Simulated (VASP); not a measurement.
# MnPd3 (I4/mmm) in VASP: single point with r2SCAN

Aim: the single point of MnPd3 with r2SCAN.

Program: VASP 6.6.1. These are calculated values, not measurements. Logs are shortened: lines on timing, memory, paths and dates and some standing lists are left out, and cuts for length are marked.

### Step 1. The cell of the first run

Symmetry: I4/mmm, No. 139, tetragonal system. Conventional cell: a = 3.913 Å, b = 3.913 Å, c = 15.496 Å, α = 90.00°, β = 90.00°, γ = 90.00°. Mn (site symmetry 4mm) has 12 Pd at 2.75 to 2.77 Å within 3.6 Å. Within 3.6 Å of Pd (site symmetry -4m2) lie 8 Pd at 2.75 to 2.77 Å and 4 Mn at 2.76 Å. Pd (site symmetry mmm) has 4 Mn at 2.75 Å and 8 Pd at 2.76 to 2.77 Å within 3.6 Å. Pd (site symmetry 4mm) has 8 Pd at 2.75 to 2.76 Å and 4 Mn at 2.77 Å within 3.6 Å.

### Step 2. Single point, r2SCAN

POSCAR

```
MnPd3
1.0
   -1.9565000000      1.9565000000      7.7480000000
    1.9565000000     -1.9565000000      7.7480000000
    1.9565000000      1.9565000000     -7.7480000000
Mn Pd
2 6
Direct
    0.1246500000      0.1246500000      0.0000000000
    0.8753500000      0.8753500000      0.0000000000
    0.7500000000      0.2500000000      0.5000000000
    0.2500000000      0.7500000000      0.5000000000
    0.5000000000      0.0000000000      0.5000000000
    0.0000000000      0.5000000000      0.5000000000
    0.3745000000      0.3745000000      0.0000000000
    0.6255000000      0.6255000000      0.0000000000
```

INCAR.step1

```
PREC = Accurate
ENCUT = 520
ISMEAR = -1
SIGMA = 0.05
LREAL = F
LASPH = T
NELM = 60
NBANDS = 53
GGA = PE
ALGO = Normal
EDIFF = 1E-4
LWAVE = T
LCHARG = F
```

INCAR.step2

```
PREC = Accurate
ENCUT = 520
EDIFF = 1E-7
ISMEAR = -1
SIGMA = 0.05
LREAL = F
LASPH = T
NELM = 60
ALGO = Normal
ISIF = 2
LWAVE = F
LCHARG = F
METAGGA = R2SCAN
LMIXTAU = T
NBANDS = 53
ISTART = 1
```

KPOINTS

```
Automatic mesh
0
Gamma
  8 8 8
```

Potentials or basis: VASP PAW PBE potentials, release 64 (Mn_pv, Pd).

Run with:

```
$ cat potpaw_PBE.64/Mn_pv/POTCAR potpaw_PBE.64/Pd/POTCAR > POTCAR
$ cp INCAR.step1 INCAR
$ mpirun -np 1 vasp_std > vasp.out
$ cp INCAR.step2 INCAR
$ mpirun -np 1 vasp_std > vasp.out
```

OUTCAR:

```text
PREC = Accurate
   ENCUT = 520
   EDIFF = 1E-7
   ISMEAR = -1
   LREAL = F
   LASPH = T
   NELM = 60
   ISIF = 2
   METAGGA = R2SCAN
   ISTART = 1

 ion  position               nearest neighbor table
   1  0.125  0.125  0.000-   5 2.75   6 2.75   6 2.75   5 2.75   3 2.76   4 2.76   3 2.76   4 2.76
                             8 2.77   8 2.77   8 2.77   8 2.77
   2  0.875  0.875  0.000-   5 2.75   6 2.75   5 2.75   6 2.75   3 2.76   4 2.76   3 2.76   4 2.76
                             7 2.77   7 2.77   7 2.77   7 2.77
   3  0.750  0.250  0.500-   7 2.75   8 2.75   7 2.75   8 2.75   1 2.76   2 2.76   2 2.76   1 2.76
                             4 2.77   4 2.77   4 2.77   4 2.77
   4  0.250  0.750  0.500-   7 2.75   8 2.75   7 2.75   8 2.75   1 2.76   2 2.76   1 2.76   2 2.76
                             3 2.77   3 2.77   3 2.77   3 2.77
   5  0.500  0.000  0.500-   2 2.75   1 2.75   1 2.75   2 2.75   8 2.76   8 2.76   7 2.76   7 2.76
                             6 2.77   6 2.77   6 2.77   6 2.77
   6  0.000  0.500  0.500-   2 2.75   1 2.75   1 2.75   2 2.75   8 2.76   8 2.76   7 2.76   7 2.76
                             5 2.77   5 2.77   5 2.77   5 2.77
   7  0.374  0.374  0.000-   3 2.75   4 2.75   4 2.75   3 2.75   5 2.76   6 2.76   6 2.76   5 2.76
                             2 2.77   2 2.77   2 2.77   2 2.77
   8  0.626  0.626  0.000-   4 2.75   3 2.75   3 2.75   4 2.75   5 2.76   6 2.76   5 2.76   6 2.76
                             1 2.77   1 2.77   1 2.77   1 2.77

  LATTYP: Found a body centered tetragonal cell.
 ALAT       =     3.9130000000
 C/A-ratio  =     3.9601328904

  Lattice vectors:

 A1 = (  -1.9565000000,   1.9565000000,   7.7480000000)
 A2 = (   1.9565000000,  -1.9565000000,   7.7480000000)
 A3 = (   1.9565000000,   1.9565000000,  -7.7480000000)

Analysis of symmetry for initial positions (statically):
=====================================================================
 Subroutine PRICEL returns:
 Original cell was already a primitive cell.

 Routine SETGRP: Setting up the symmetry group for a
 body centered tetragonal supercell.

 Subroutine GETGRP returns: Found 16 space group operations
 (whereof 16 operations were pure point group operations)
 out of a pool of 16 trial point group operations.

The static configuration has the point symmetry D_4h.

Analysis of symmetry for dynamics (positions and initial velocities):
=====================================================================
 Subroutine PRICEL returns:
 Original cell was already a primitive cell.

 Routine SETGRP: Setting up the symmetry group for a
 body centered tetragonal supercell.

 Subroutine GETGRP returns: Found 16 space group operations
 (whereof 16 operations were pure point group operations)
 out of a pool of 16 trial point group operations.

The dynamic configuration has the point symmetry D_4h.

 Subroutine INISYM returns: Found 16 space group operations
 (whereof 16 operations are pure point group operations),
 and found     1 'primitive' translations

----------------------------------------------------------------------------------------

                                     Primitive cell

  volume of cell :     118.6340

  direct lattice vectors                    reciprocal lattice vectors
    -1.956500000  1.956500000  7.748000000     0.000000000  0.255558395  0.064532783
     1.956500000 -1.956500000  7.748000000     0.255558395  0.000000000  0.064532783
     1.956500000  1.956500000 -7.748000000     0.255558395  0.255558395  0.000000000

  length of vectors
     8.227228482  8.227228482  8.227228482     0.263580298  0.263580298  0.361414148

  position of ions in fractional coordinates (direct lattice)
     0.124650000  0.124650000  0.000000000
     0.875350000  0.875350000  0.000000000
     0.750000000  0.250000000  0.500000000
     0.250000000  0.750000000  0.500000000
     0.500000000  0.000000000  0.500000000
     0.000000000  0.500000000  0.500000000
     0.374500000  0.374500000  0.000000000
     0.625500000  0.625500000  0.000000000

  ion indices of the primitive-cell ions
   primitive index   ion index
                 1           1
                 2           2
                 3           3
                 4           4
                 5           5
                 6           6
                 7           7
                 8           8

----------------------------------------------------------------------------------------

 KPOINTS: Automatic mesh

Automatic generation of k-mesh.
 Grid dimensions read from file:
 generate k-points for:    8    8    8

 Generating k-lattice:

  Cartesian coordinates                     Fractional coordinates (reciprocal lattice)
     0.000000000  0.031944799  0.008066598     0.125000000  0.000000000  0.000000000
     0.031944799  0.000000000  0.008066598     0.000000000  0.125000000  0.000000000
     0.031944799  0.031944799  0.000000000     0.000000000  0.000000000  0.125000000

  Length of vectors
     0.032947537  0.032947537  0.045176769

  Shift w.r.t. Gamma in fractional coordinates (k-lattice)
     0.000000000  0.000000000  0.000000000

 Subroutine IBZKPT returns following result:
 ===========================================

 Found     59 irreducible k-points:

 Following reciprocal coordinates:
            Coordinates               Weight
  0.000000  0.000000  0.000000      1.000000
  0.125000  0.000000  0.000000      8.000000
  0.250000  0.000000  0.000000      8.000000
  0.375000  0.000000  0.000000      8.000000
  0.500000  0.000000  0.000000      4.000000
  0.125000  0.125000  0.000000      8.000000
[... 16 lines left out ...]
  0.250000  0.125000  0.125000     16.000000
  0.375000  0.125000  0.125000      8.000000
 [... further k-points ...]
   k-points           NKPTS =     59   k-points in BZ     NKDIM =     59   number of bands    NBANDS=     53
   number of dos      NEDOS =    301   number of ions     NIONS =      8
   total plane-waves  NPLWV = 262144
   dimension x,y,z NGX =    64 NGY =   64 NGZ =   64
   dimension x,y,z NGXF=   128 NGYF=  128 NGZF=  128
   ions per type =               2   6
   NGX,Y,Z   is equivalent  to a cutoff of  12.93, 12.93, 12.93 a.u.
   NGXF,Y,Z  is equivalent  to a cutoff of  25.86, 25.86, 25.86 a.u.
 SYSTEM =  unknown system
   PREC   = accura    normal or accurate (medium, high low for compatibility)
   ISTART =      1    job   : 0-new  1-cont  2-samecut
   ICHARG =      0    charge: 1-file 2-atom 10-const
   ISPIN  =      1    spin polarized calculation?
   LNONCOLLINEAR =      F non collinear calculations
   LSORBIT =      F    spin-orbit coupling
   LASPH  =      T    aspherical Exc in radial PAW
   ENCUT  =  520.0 eV  38.22 Ry    6.18 a.u.  15.30 15.30 15.30*2*pi/ulx,y,z
   NELM   =     60;   NELMIN=  2; NELMDL=  0     # of ELM steps
   EDIFF  = 0.1E-06   stopping-criterion for ELM
   LREAL  =      F    real-space projection
   EDIFFG = 0.1E-05   stopping-criterion for IOM
   NSW    =      0    number of steps for IOM
   IBRION =     -1    ionic relax: 0-MD 1-quasi-New 2-CG
   NFREE  =      0    steps in history (QN), initial steepest desc. (CG)
   ISIF   =      2    stress and relaxation
   ISYM   =      2    0-nonsym 1-usesym 2-fastsym
   POTIM  = 0.5000    time-step for ionic-motion
   TEBEG  =    0.0;   TEEND  =   0.0 temperature during run
   PSTRESS=    0.0 pullay stress
   NELECT =      86.0000    total number of electrons
   NUPDOWN=      -1.0000    fix difference up-down
   EMIN   =  10.00;   EMAX   =-10.00  energy-range for DOS
   EFERMI =   0.00;   METHOD = LEGACY
   ISMEAR =    -1;   SIGMA  =   0.05  broadening in eV -4-tet -1-fermi 0-gaus
   EFERMI_NEDOS =   21; number of points for ismear=-14 and -15
   IALGO  =     38    algorithm
   IMIX   =      4    mixing-type and parameters
     AMIX     =   0.40;   BMIX     =  1.00
     AMIX_MAG =   1.60;   BMIX_MAG =  1.00
  volume/ion in A,a.u.               =      14.83       100.07
  Fermi-wavevector in a.u.,A,eV,Ry     =   1.470634  2.779095 29.426188  2.162764
  Thomas-Fermi vector in A             =   2.585867
   LORBIT       =      0    0 simple, 1 ext, 2 COOP (PROOUT), +10 PAW based schemes
   METAGGA = R2SCAN    functional components
   LHFCALC =     F    Hartree Fock is set to
   AEXX    =    0.0000 exact exchange contribution
   IVDW    =     0    specifies the selected vdW correction
   LEPSILON=     F    determine dielectric tensor
   LRPA    =     F    only Hartree local field effects (RPA)
 non-spin polarized calculation
  energy-cutoff  :      520.00
  volume of cell :      118.63
 maximum number of plane-waves:      3221
 NGX is ok and might be reduce to    64
   NGX = 31   NGY = 31   NGZ = 31

 number of electron      85.9999991 magnetization

 Free energy of the ion-electron system (eV)
  ---------------------------------------------------
  ext. energy  EPLUGINS =         0.00000000
  ---------------------------------------------------
  free energy    TOTEN  =      -164.23848058 eV

  energy without entropy =     -164.10403561  energy(sigma->0) =     -164.17125810

 E-fermi :   9.0621     XC(G=0): -13.9225

 val. band max:        9.0619525393   @ k =  -0.2500   0.2500   0.1250
 cond. band min:       9.0660041421   @ k =  -0.2500  -0.3750   0.2500
 fundamental gap:      0.0040516028
 Fermi energy:         9.0620967380

 k-point     1 :       0.0000    0.0000    0.0000
  band No.  band energies     occupation
      1     -40.7079      2.00000
      2     -40.7059      2.00000
      3     -40.7040      2.00000
      4     -40.7040      2.00000
      5     -40.7039      2.00000
      6     -40.7039      2.00000
[... 45 lines left out ...]
     52      14.2179      0.00000
     53      14.2412      0.00000

 k-point     2 :       0.1250    0.0000    0.0000
  band No.  band energies     occupation
      1     -40.7078      2.00000
      2     -40.7059      2.00000
      3     -40.7043      2.00000
      4     -40.7043      2.00000
      5     -40.7041      2.00000
      6     -40.7039      2.00000
[... 45 lines left out ...]
     52      13.6246      0.00000
     53      14.2910      0.00000

 k-point     3 :       0.2500    0.0000    0.0000
  band No.  band energies     occupation
      1     -40.7076      2.00000
      2     -40.7061      2.00000
      3     -40.7051      2.00000
      4     -40.7050      2.00000
      5     -40.7042      2.00000
      6     -40.7041      2.00000
[... 45 lines left out ...]
     52      14.0713      0.00000
     53      15.1159      0.00000
[... 1065 lines left out ...]
 k-point    23 :       0.2500    0.1250    0.1250
  band No.  band energies     occupation
      1     -40.7072      2.00000
      2     -40.7063      2.00000
      3     -40.7058      2.00000
      4     -40.7055      2.00000
      5     -40.7049      2.00000
      6     -40.7049      2.00000
[... 45 lines left out ...]
     52      12.9758      0.00000
     53      13.0669      0.00000

 k-point    24 :       0.3750    0.1250    0.1250
  band No.  band energies     occupation
      1     -40.7071      2.00000
      2     -40.7063      2.00000
      3     -40.7060      2.00000
      4     -40.7057      2.00000
      5     -40.7050      2.00000
      6     -40.7049      2.00000
[... 45 lines left out ...]
     52      12.2222      0.00000
     53      14.0226      0.00000

 [... further k-points ...]

------------------------ aborting loop because EDIFF is reached ----------------------------------------

  FORCE on cell =-STRESS in cart. coord.  units (eV):
  Direction    XX          YY          ZZ          XY          YZ          ZX
  --------------------------------------------------------------------------------------
  -------------------------------------------------------------------------------------
  Total       -9.0906691     -9.0906691     -7.9214702      0.0000000      0.0000000      0.0000000
  in kB     -122.7713759   -122.7713759   -106.9811014      0.0000000      0.0000000      0.0000000
  external PRESSURE =    -117.5079510 kB  Pullay stress =       0.0000000 kB

 VOLUME and BASIS-vectors are now :
 -----------------------------------------------------------------------------
  energy-cutoff  :      520.00
  volume of cell :      118.63
      direct lattice vectors                 reciprocal lattice vectors
    -1.956500000  1.956500000  7.748000000     0.000000000  0.255558395  0.064532783
     1.956500000 -1.956500000  7.748000000     0.255558395  0.000000000  0.064532783
     1.956500000  1.956500000 -7.748000000     0.255558395  0.255558395  0.000000000

 POSITION                                       TOTAL-FORCE (eV/Angst)
 -----------------------------------------------------------------------------------
      0.00000      0.00000      1.93158        -0.000000     -0.000000      0.368044
      0.00000      0.00000     13.56442        -0.000000     -0.000000     -0.368044
      0.00000      1.95650      3.87400         0.000000      0.000000      0.000000
      1.95650      0.00000      3.87400         0.000000      0.000000      0.000000
      0.00000      1.95650      0.00000         0.000000      0.000000      0.000000
      1.95650      0.00000      0.00000         0.000000      0.000000      0.000000
      0.00000      0.00000      5.80325         0.000000      0.000000      0.205906
      0.00000      0.00000      9.69275        -0.000000     -0.000000     -0.205906
 -----------------------------------------------------------------------------------
    total drift:                               -0.000000      0.000000      0.000000

  FREE ENERGIE OF THE ION-ELECTRON SYSTEM (eV)
  ---------------------------------------------------
  free  energy   TOTEN  =      -164.2384805840 eV

  energy  without entropy=     -164.1040356065  energy(sigma->0) =     -164.17125810
```

Wall time 70 min (1 thread of Intel Xeon 6975P-C (Granite Rapids), shared host); peak memory 0.81 GiB.

What came out:

```yaml
Free_energy: -164.2385 eV
Pressure: -11.8 GPa
Largest_force: 0.368 eV/Å
Band_gap_on_the_k_mesh: zero (bands 43 and 44 overlap by 0.59 eV)
```

Forces in eV/Å, atoms in the order of the input:
```
Mn   0.000  0.000  0.368
Mn   0.000  0.000 -0.368
Pd   0.000  0.000  0.000
Pd   0.000  0.000  0.000
Pd   0.000  0.000  0.000
Pd   0.000  0.000  0.000
Pd   0.000  0.000  0.206
Pd   0.000  0.000 -0.206
```

Caveat: the cell stands under tension; the PAW data sets were made with another functional, which shifts forces and pressure a little; the run has no spin polarisation. Spin polarisation is off, so any magnetic state and its effect on volume and gap are missing.
